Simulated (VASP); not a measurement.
# Fe (Im-3m) in VASP: notebook

The runs below take Fe through single point, with PBEsol.

All numbers are computed with VASP 6.6.1; they aren't measurements. Logs are shortened: lines on timing, memory, paths and dates and some standing lists are left out, and cuts for length are marked.

## Step 1: The crystal as given

The structure is cubic, space group Im-3m (No. 229). Conventional cell: a = 2.886 Å, b = 2.886 Å, c = 2.886 Å, α = 90.00°, β = 90.00°, γ = 90.00°. Fe (site symmetry m-3m) has 8 Fe at 2.50 Å as nearest neighbours.

## Step 2: Single point, PBEsol, collinear spin, typed start

File INCAR:

```
SYSTEM = Fe
PREC = Accurate
ENCUT = 520
EDIFF = 1E-7
ISMEAR = -1
SIGMA = 0.15
LREAL = .FALSE.
LASPH = .TRUE.
NELM = 150
ALGO = Normal
ISIF = 2
LWAVE = .FALSE.
LCHARG = .TRUE.
ISPIN = 2
MAGMOM = 2.3
LORBIT = 11
LMAXMIX = 4
GGA = PS
LELF = .TRUE.
LVHAR = .TRUE.
NBANDS = 14
```

File KPOINTS:

```
Automatic mesh
0
G
  22 22 22
  0 0 0
```

File POSCAR:

```
Fe
1.0
   -1.4430000000      1.4430000000      1.4430000000
    1.4430000000     -1.4430000000      1.4430000000
    1.4430000000      1.4430000000     -1.4430000000
Fe
1
Direct
    0.0000000000      0.0000000000      0.0000000000
```

Potentials or basis: VASP PAW PBE potentials, release 64 (Fe).

Launch:

```console
$ cat potpaw_PBE.64/Fe/POTCAR > POTCAR
$ mpirun -np 1 vasp_std > vasp.out
```

OUTCAR:

```text
SYSTEM = Fe
   PREC = Accurate
   ENCUT = 520
   EDIFF = 1E-7
   ISMEAR = -1
   LREAL = .FALSE.
   LASPH = .TRUE.
   NELM = 150
   ISIF = 2
   ISPIN = 2
   LORBIT = 11
   GGA = PS

 ion  position               nearest neighbor table
   1  0.000  0.000  0.000-

  LATTYP: Found a body centered cubic cell.
 ALAT       =     2.8860000000

  Lattice vectors:

 A1 = (  -1.4430000000,   1.4430000000,   1.4430000000)
 A2 = (   1.4430000000,  -1.4430000000,   1.4430000000)
 A3 = (   1.4430000000,   1.4430000000,  -1.4430000000)

Analysis of symmetry for initial positions (statically):
=====================================================================
 Subroutine PRICEL returns:
 Original cell was already a primitive cell.

 Routine SETGRP: Setting up the symmetry group for a
 body centered cubic supercell.

 Subroutine GETGRP returns: Found 48 space group operations
 (whereof 48 operations were pure point group operations)
 out of a pool of 48 trial point group operations.

The static configuration has the point symmetry O_h .

Analysis of symmetry for dynamics (positions and initial velocities):
=====================================================================
 Subroutine PRICEL returns:
 Original cell was already a primitive cell.

 Routine SETGRP: Setting up the symmetry group for a
 body centered cubic supercell.

 Subroutine GETGRP returns: Found 48 space group operations
 (whereof 48 operations were pure point group operations)
 out of a pool of 48 trial point group operations.

The dynamic configuration has the point symmetry O_h .

Analysis of structural, dynamic, and magnetic symmetry:
=====================================================================
 Subroutine PRICEL returns:
 Original cell was already a primitive cell.

 Routine SETGRP: Setting up the symmetry group for a
 body centered cubic supercell.

 Subroutine GETGRP returns: Found 48 space group operations
 (whereof 48 operations were pure point group operations)
 out of a pool of 48 trial point group operations.

The overall configuration has the point symmetry O_h .

 Subroutine INISYM returns: Found 48 space group operations
 (whereof 48 operations are pure point group operations),
 and found     1 'primitive' translations

----------------------------------------------------------------------------------------

                                     Primitive cell

  volume of cell :      12.0187

  direct lattice vectors                    reciprocal lattice vectors
    -1.443000000  1.443000000  1.443000000     0.000000000  0.346500347  0.346500347
     1.443000000 -1.443000000  1.443000000     0.346500347  0.000000000  0.346500347
     1.443000000  1.443000000 -1.443000000     0.346500347  0.346500347  0.000000000
[... 118 lines left out ...]

 number of electron       7.9999995 magnetization       2.2975323

 Free energy of the ion-electron system (eV)
  ---------------------------------------------------
  ext. energy  EPLUGINS =         0.00000000
  ---------------------------------------------------
  free energy    TOTEN  =        -8.88279218 eV

  energy without entropy =       -8.80608573  energy(sigma->0) =       -8.84443895

 E-fermi :   5.1362     XC(G=0): -12.9588

 val. band max:        5.1332431258   @ k =   0.5000   0.5000   0.4091
 cond. band min:       5.1466257083   @ k =  -0.4091   0.4545   0.2273
 fundamental gap:      0.0133825825
 Fermi energy:         5.1362193123

 spin component 1

 k-point     1 :       0.0000    0.0000    0.0000
  band No.  band energies     occupation
      1      -3.0856      1.00000
      2       2.8782      1.00000
      3       2.8782      1.00000
      4       2.8782      1.00000
      5       4.0454      0.99931
      6       4.0454      0.99931
      7      29.4828      0.00000
      8      29.4828      0.00000
      9      29.4828      0.00000
     10      34.2340      0.00000
     11      34.2340      0.00000
     12      36.1953      0.00000
     13      36.1953      0.00000
     14      36.1953      0.00000
[... 379 lines left out ...]
      3       2.6747      1.00000
      4       3.6874      0.99994
      5       3.8049      0.99986
      6       4.1225      0.99884
      7      23.4384      0.00000
      8      25.0744      0.00000
      9      28.6780      0.00000
     10      29.7057      0.00000
     11      33.0199      0.00000
     12      34.2297      0.00000
     13      38.0912      0.00000
     14      38.3915      0.00000

 [... further k-points ...]

 spin component 2

 k-point     1 :       0.0000    0.0000    0.0000
  band No.  band energies     occupation
      1      -2.8325      1.00000
      2       4.9254      0.80306
      3       4.9255      0.80300
      4       4.9255      0.80299
      5       6.7577      0.00002
      6       6.7578      0.00002
      7      29.3649      0.00000
      8      29.3649      0.00000
      9      29.3649      0.00000
     10      34.5101      0.00000
     11      34.5101      0.00000
     12      36.9519      0.00000
     13      36.9520      0.00000
     14      36.9520      0.00000
[... 379 lines left out ...]
      3       4.6543      0.96132
      4       5.8012      0.01174
      5       6.4088      0.00021
      6       6.8445      0.00001
      7      23.9521      0.00000
      8      25.5123      0.00000
      9      29.3712      0.00000
     10      29.8598      0.00000
     11      33.4318      0.00000
     12      34.8363      0.00000
     13      38.6911      0.00000
     14      38.7277      0.00000

 [... further k-points ...]
[... 5 lines left out ...]
  --------------------------------------------------------------------------------------
  -------------------------------------------------------------------------------------
  Total       -1.2658013     -1.2658013     -1.2658013      0.0000000     -0.0000000     -0.0000000
  in kB     -168.7396453   -168.7396453   -168.7396453      0.0000000     -0.0000000     -0.0000000
  external PRESSURE =    -168.7396453 kB  Pullay stress =       0.0000000 kB

 VOLUME and BASIS-vectors are now :
 -----------------------------------------------------------------------------
  energy-cutoff  :      520.00
  volume of cell :       12.02
      direct lattice vectors                 reciprocal lattice vectors
    -1.443000000  1.443000000  1.443000000     0.000000000  0.346500347  0.346500347
     1.443000000 -1.443000000  1.443000000     0.346500347  0.000000000  0.346500347
     1.443000000  1.443000000 -1.443000000     0.346500347  0.346500347  0.000000000

 POSITION                                       TOTAL-FORCE (eV/Angst)
 -----------------------------------------------------------------------------------
      0.00000      0.00000      0.00000         0.000000     -0.000000      0.000000
 -----------------------------------------------------------------------------------
    total drift:                               -0.000000     -0.000000      0.000000

  FREE ENERGIE OF THE ION-ELECTRON SYSTEM (eV)
  ---------------------------------------------------
  free  energy   TOTEN  =        -8.8827921760 eV

  energy  without entropy=       -8.8060857310  energy(sigma->0) =       -8.84443895

 total charge

# of ion       s       p       d       tot
------------------------------------------
    1        0.467   0.495   6.199   7.161

 magnetization (x)

# of ion       s       p       d       tot
------------------------------------------
    1       -0.013  -0.049   2.358   2.295
```

OSZICAR:

```text
N       E                     dE             d eps       ncg     rms          rms(c)
DAV:   1     0.205399912560E+02    0.20540E+02   -0.37992E+03 19978   0.676E+02
DAV:   2    -0.921356018781E+01   -0.29754E+02   -0.27336E+02 20000   0.126E+02
DAV:   3    -0.101343151736E+02   -0.92075E+00   -0.91169E+00 22370   0.230E+01
DAV:   4    -0.101374328677E+02   -0.31177E-02   -0.31174E-02 21326   0.121E+00
DAV:   5    -0.101374483783E+02   -0.15511E-04   -0.15511E-04 22412   0.884E-02    0.114E+01
DAV:   6    -0.901556470086E+01    0.11219E+01   -0.12990E+01 22754   0.410E+01    0.657E+00
DAV:   7    -0.889455362033E+01    0.12101E+00   -0.11205E+00 22574   0.113E+01    0.342E+00
DAV:   8    -0.888993308849E+01    0.46205E-02   -0.10839E-02 22272   0.573E-01    0.138E+00
DAV:   9    -0.888289242378E+01    0.70407E-02   -0.96825E-03 25240   0.542E-01    0.442E-01
DAV:  10    -0.888271564558E+01    0.17678E-03   -0.70090E-04 22034   0.307E-01    0.133E-01
DAV:  11    -0.888278941524E+01   -0.73770E-04   -0.41517E-04 21668   0.153E-01    0.476E-02
DAV:  12    -0.888279164279E+01   -0.22275E-05   -0.60587E-06 21650   0.292E-02    0.169E-02
DAV:  13    -0.888279224650E+01   -0.60371E-06   -0.11388E-06 18716   0.679E-03    0.772E-03
DAV:  14    -0.888279217600E+01    0.70497E-07   -0.25160E-07 18342   0.484E-03
   1 F= -.88827922E+01 E0= -.88444390E+01  d E =-.767064E-01  mag=     2.2976
```

stdout:

```text
POSCAR found type information on POSCAR Fe
 POSCAR found :  1 types and       1 ions
 scaLAPACK will be used
 -----------------------------------------------------------------------------
|                                                                             |
|                                                                             |
|     You enforced a specific xc type in the INCAR file but a different       |
|     I HOPE YOU KNOW WHAT YOU ARE DOING!                                     |
|                                                                             |
 -----------------------------------------------------------------------------

 LDA part: xc-table for (Slater+PW92), standard interpolation
 POSCAR, INCAR and KPOINTS ok, starting setup
 FFT: planning ... GRIDC
 FFT: planning ... GRID_SOFT
 FFT: planning ... GRID
 WAVECAR not read
 entering main loop
```

Run time: 3.2 min. Hardware: 1 thread of AMD EPYC 7R43 (Zen 3), shared host; peak memory 0.16 GiB.

Results:

* Free energy: -8.8828 eV
* Pressure: -16.9 GPa
* Band gap on the k mesh: none (metal or under the smearing width)
* Net moment: 2.30 μB per cell
* Site moments: Fe +2.29 μB
* Valence electrons inside the program's atomic spheres: Fe 7.16

Levels at points of the mesh, in eV from the Fermi level:
Spin up:
```csv
k point,band 2,band 3,band 4,band 5,band 6,band 7,band 8,band 9
"(0.00, 0.00, 0.00)",-2.26,-2.26,-2.26,-1.09,-1.09,24.35,24.35,24.35
"(0.50, 0.00, 0.00)",-3.25,-1.05,-0.92,0.23,0.42,6.78,17.78,19.22
"(0.50, 0.50, 0.50)",-4.56,-0.02,-0.02,-0.02,9.42,9.42,9.42,15.01
```
Spin down:
| k point | band 1 | band 2 | band 3 | band 4 | band 5 | band 6 |
| --- | --- | --- | --- | --- | --- | --- |
| (0.00, 0.00, 0.00) | -7.97 | -0.21 | -0.21 | -0.21 | 1.62 | 1.62 |
| (0.50, 0.00, 0.00) | -3.34 | -1.41 | 0.62 | 1.51 | 1.86 | 2.59 |
| (0.50, 0.50, 0.50) | -2.72 | -2.72 | 2.31 | 2.31 | 2.31 | 9.78 |

Caveat: so large a pressure means that the cell lies far from this level's equilibrium, or that cutoff or potentials fall short; the potentials were made for another functional, which shifts forces and pressure.

## Step 3: Single point, PBEsol, collinear spin, typed start

File INCAR:

```
ALGO     = Normal         # electronic algorithm
EDIFF    = 1E-6           # SCF threshold, eV
ENCUT    = 520            # plane-wave cutoff, eV
GGA      = PS             # functional
ISIF     = 2              # what is computed and relaxed
ISMEAR   = -1             # smearing method
ISPIN    = 2              # spin polarisation
LASPH    = T              # aspherical terms in the spheres
LCHARG   = F              # write CHGCAR
LMAXMIX  = 4              # l up to which the mixer works
LORBIT   = 11             # projections on sites
LREAL    = F              # projectors in reciprocal space
LWAVE    = F              # write WAVECAR
MAGMOM   = -2.3 -2.3      # initial moments
NBANDS   = 19             # bands
NELM     = 150            # most SCF steps
PREC     = Accurate       # precision mode
SIGMA    = 0.15           # smearing width, eV
```

File KPOINTS:

```
k-points
0
Gamma
  11 22 22
```

File POSCAR:

```
Fe
1.0
   -2.8860000000      2.8860000000      2.8860000000
    0.0000000000      0.0000000000      2.8860000000
    0.0000000000      2.8860000000      0.0000000000
Fe
2
Direct
    0.0000000000      0.0000000000      0.0000000000
    0.5000000000      0.0000000000      0.0000000000
```

Potentials or basis: VASP PAW PBE potentials, release 64 (Fe).

Launch:

```console
$ cat potpaw_PBE.64/Fe/POTCAR > POTCAR
$ mpirun -np 1 vasp_std > vasp.out
```

OUTCAR:

```text
EDIFF = 1E-6
   ENCUT = 520
   GGA = PS
   ISIF = 2
   ISMEAR = -1
   ISPIN = 2
   LASPH = T
   LORBIT = 11
   LREAL = F
   NELM = 150
   PREC = Accurate

 ion  position               nearest neighbor table
   1  0.000  0.000  0.000-   2 2.50   2 2.50   2 2.50   2 2.50   2 2.50   2 2.50   2 2.50   2 2.50

   2  0.500  0.000  0.000-   1 2.50   1 2.50   1 2.50   1 2.50   1 2.50   1 2.50   1 2.50   1 2.50

  LATTYP: Found a simple cubic cell.
 ALAT       =     2.8860000000

  Lattice vectors:

 A1 = (  -2.8860000000,   0.0000000000,   0.0000000000)
 A2 = (   0.0000000000,   0.0000000000,   2.8860000000)
 A3 = (   0.0000000000,   2.8860000000,   0.0000000000)

[... 1297 lines left out ...]

 VOLUME and BASIS-vectors are now :
 -----------------------------------------------------------------------------
  energy-cutoff  :      520.00
  volume of cell :       24.04
      direct lattice vectors                 reciprocal lattice vectors
    -2.886000000  2.886000000  2.886000000    -0.346500347  0.000000000  0.000000000
     0.000000000  0.000000000  2.886000000     0.346500347  0.000000000  0.346500347
     0.000000000  2.886000000  0.000000000     0.346500347  0.346500347  0.000000000

 POSITION                                       TOTAL-FORCE (eV/Angst)
 -----------------------------------------------------------------------------------
      0.00000      0.00000      0.00000        -0.000000      0.000000     -0.000000
     -1.44300      1.44300      1.44300         0.000000     -0.000000      0.000000
 -----------------------------------------------------------------------------------
    total drift:                                0.000000     -0.000000     -0.000000

  FREE ENERGIE OF THE ION-ELECTRON SYSTEM (eV)
  ---------------------------------------------------
  free  energy   TOTEN  =       -17.7656145515 eV

  energy  without entropy=      -17.6122003157  energy(sigma->0) =      -17.68890743

 total charge

# of ion       s       p       d       tot
------------------------------------------
    1        0.467   0.495   6.199   7.161
    2        0.467   0.495   6.199   7.161
--------------------------------------------------
tot          0.934   0.990  12.398  14.322

 magnetization (x)

# of ion       s       p       d       tot
------------------------------------------
    1        0.013   0.049  -2.358  -2.295
    2        0.013   0.049  -2.358  -2.295
--------------------------------------------------
tot          0.027   0.097  -4.715  -4.591
```

stdout:

```text
POSCAR found type information on POSCAR Fe
 POSCAR found :  1 types and       2 ions
 scaLAPACK will be used
 -----------------------------------------------------------------------------
|                                                                             |
|                                                                             |
|     You enforced a specific xc type in the INCAR file but a different       |
|     I HOPE YOU KNOW WHAT YOU ARE DOING!                                     |
|                                                                             |
 -----------------------------------------------------------------------------

 LDA part: xc-table for (Slater+PW92), standard interpolation
 POSCAR, INCAR and KPOINTS ok, starting setup
 FFT: planning ... GRIDC
 FFT: planning ... GRID_SOFT
 FFT: planning ... GRID
 WAVECAR not read
 entering main loop
```

Wall time 5.7 min (1 thread of AMD EPYC 7R43 (Zen 3), shared host); peak memory 0.21 GiB.

Results:

- Free energy: -17.7656 eV
- Pressure: -16.9 GPa
- Band gap on the k mesh: none (metal or under the smearing width)
- Net moment: -4.59 μB per cell
- Site moments: Fe -2.29 μB
- Valence electrons inside the program's atomic spheres: Fe 7.16

Caveat: so large a pressure means that the cell lies far from this level's equilibrium, or that cutoff or potentials fall short; the potentials were made for another functional, which shifts forces and pressure.
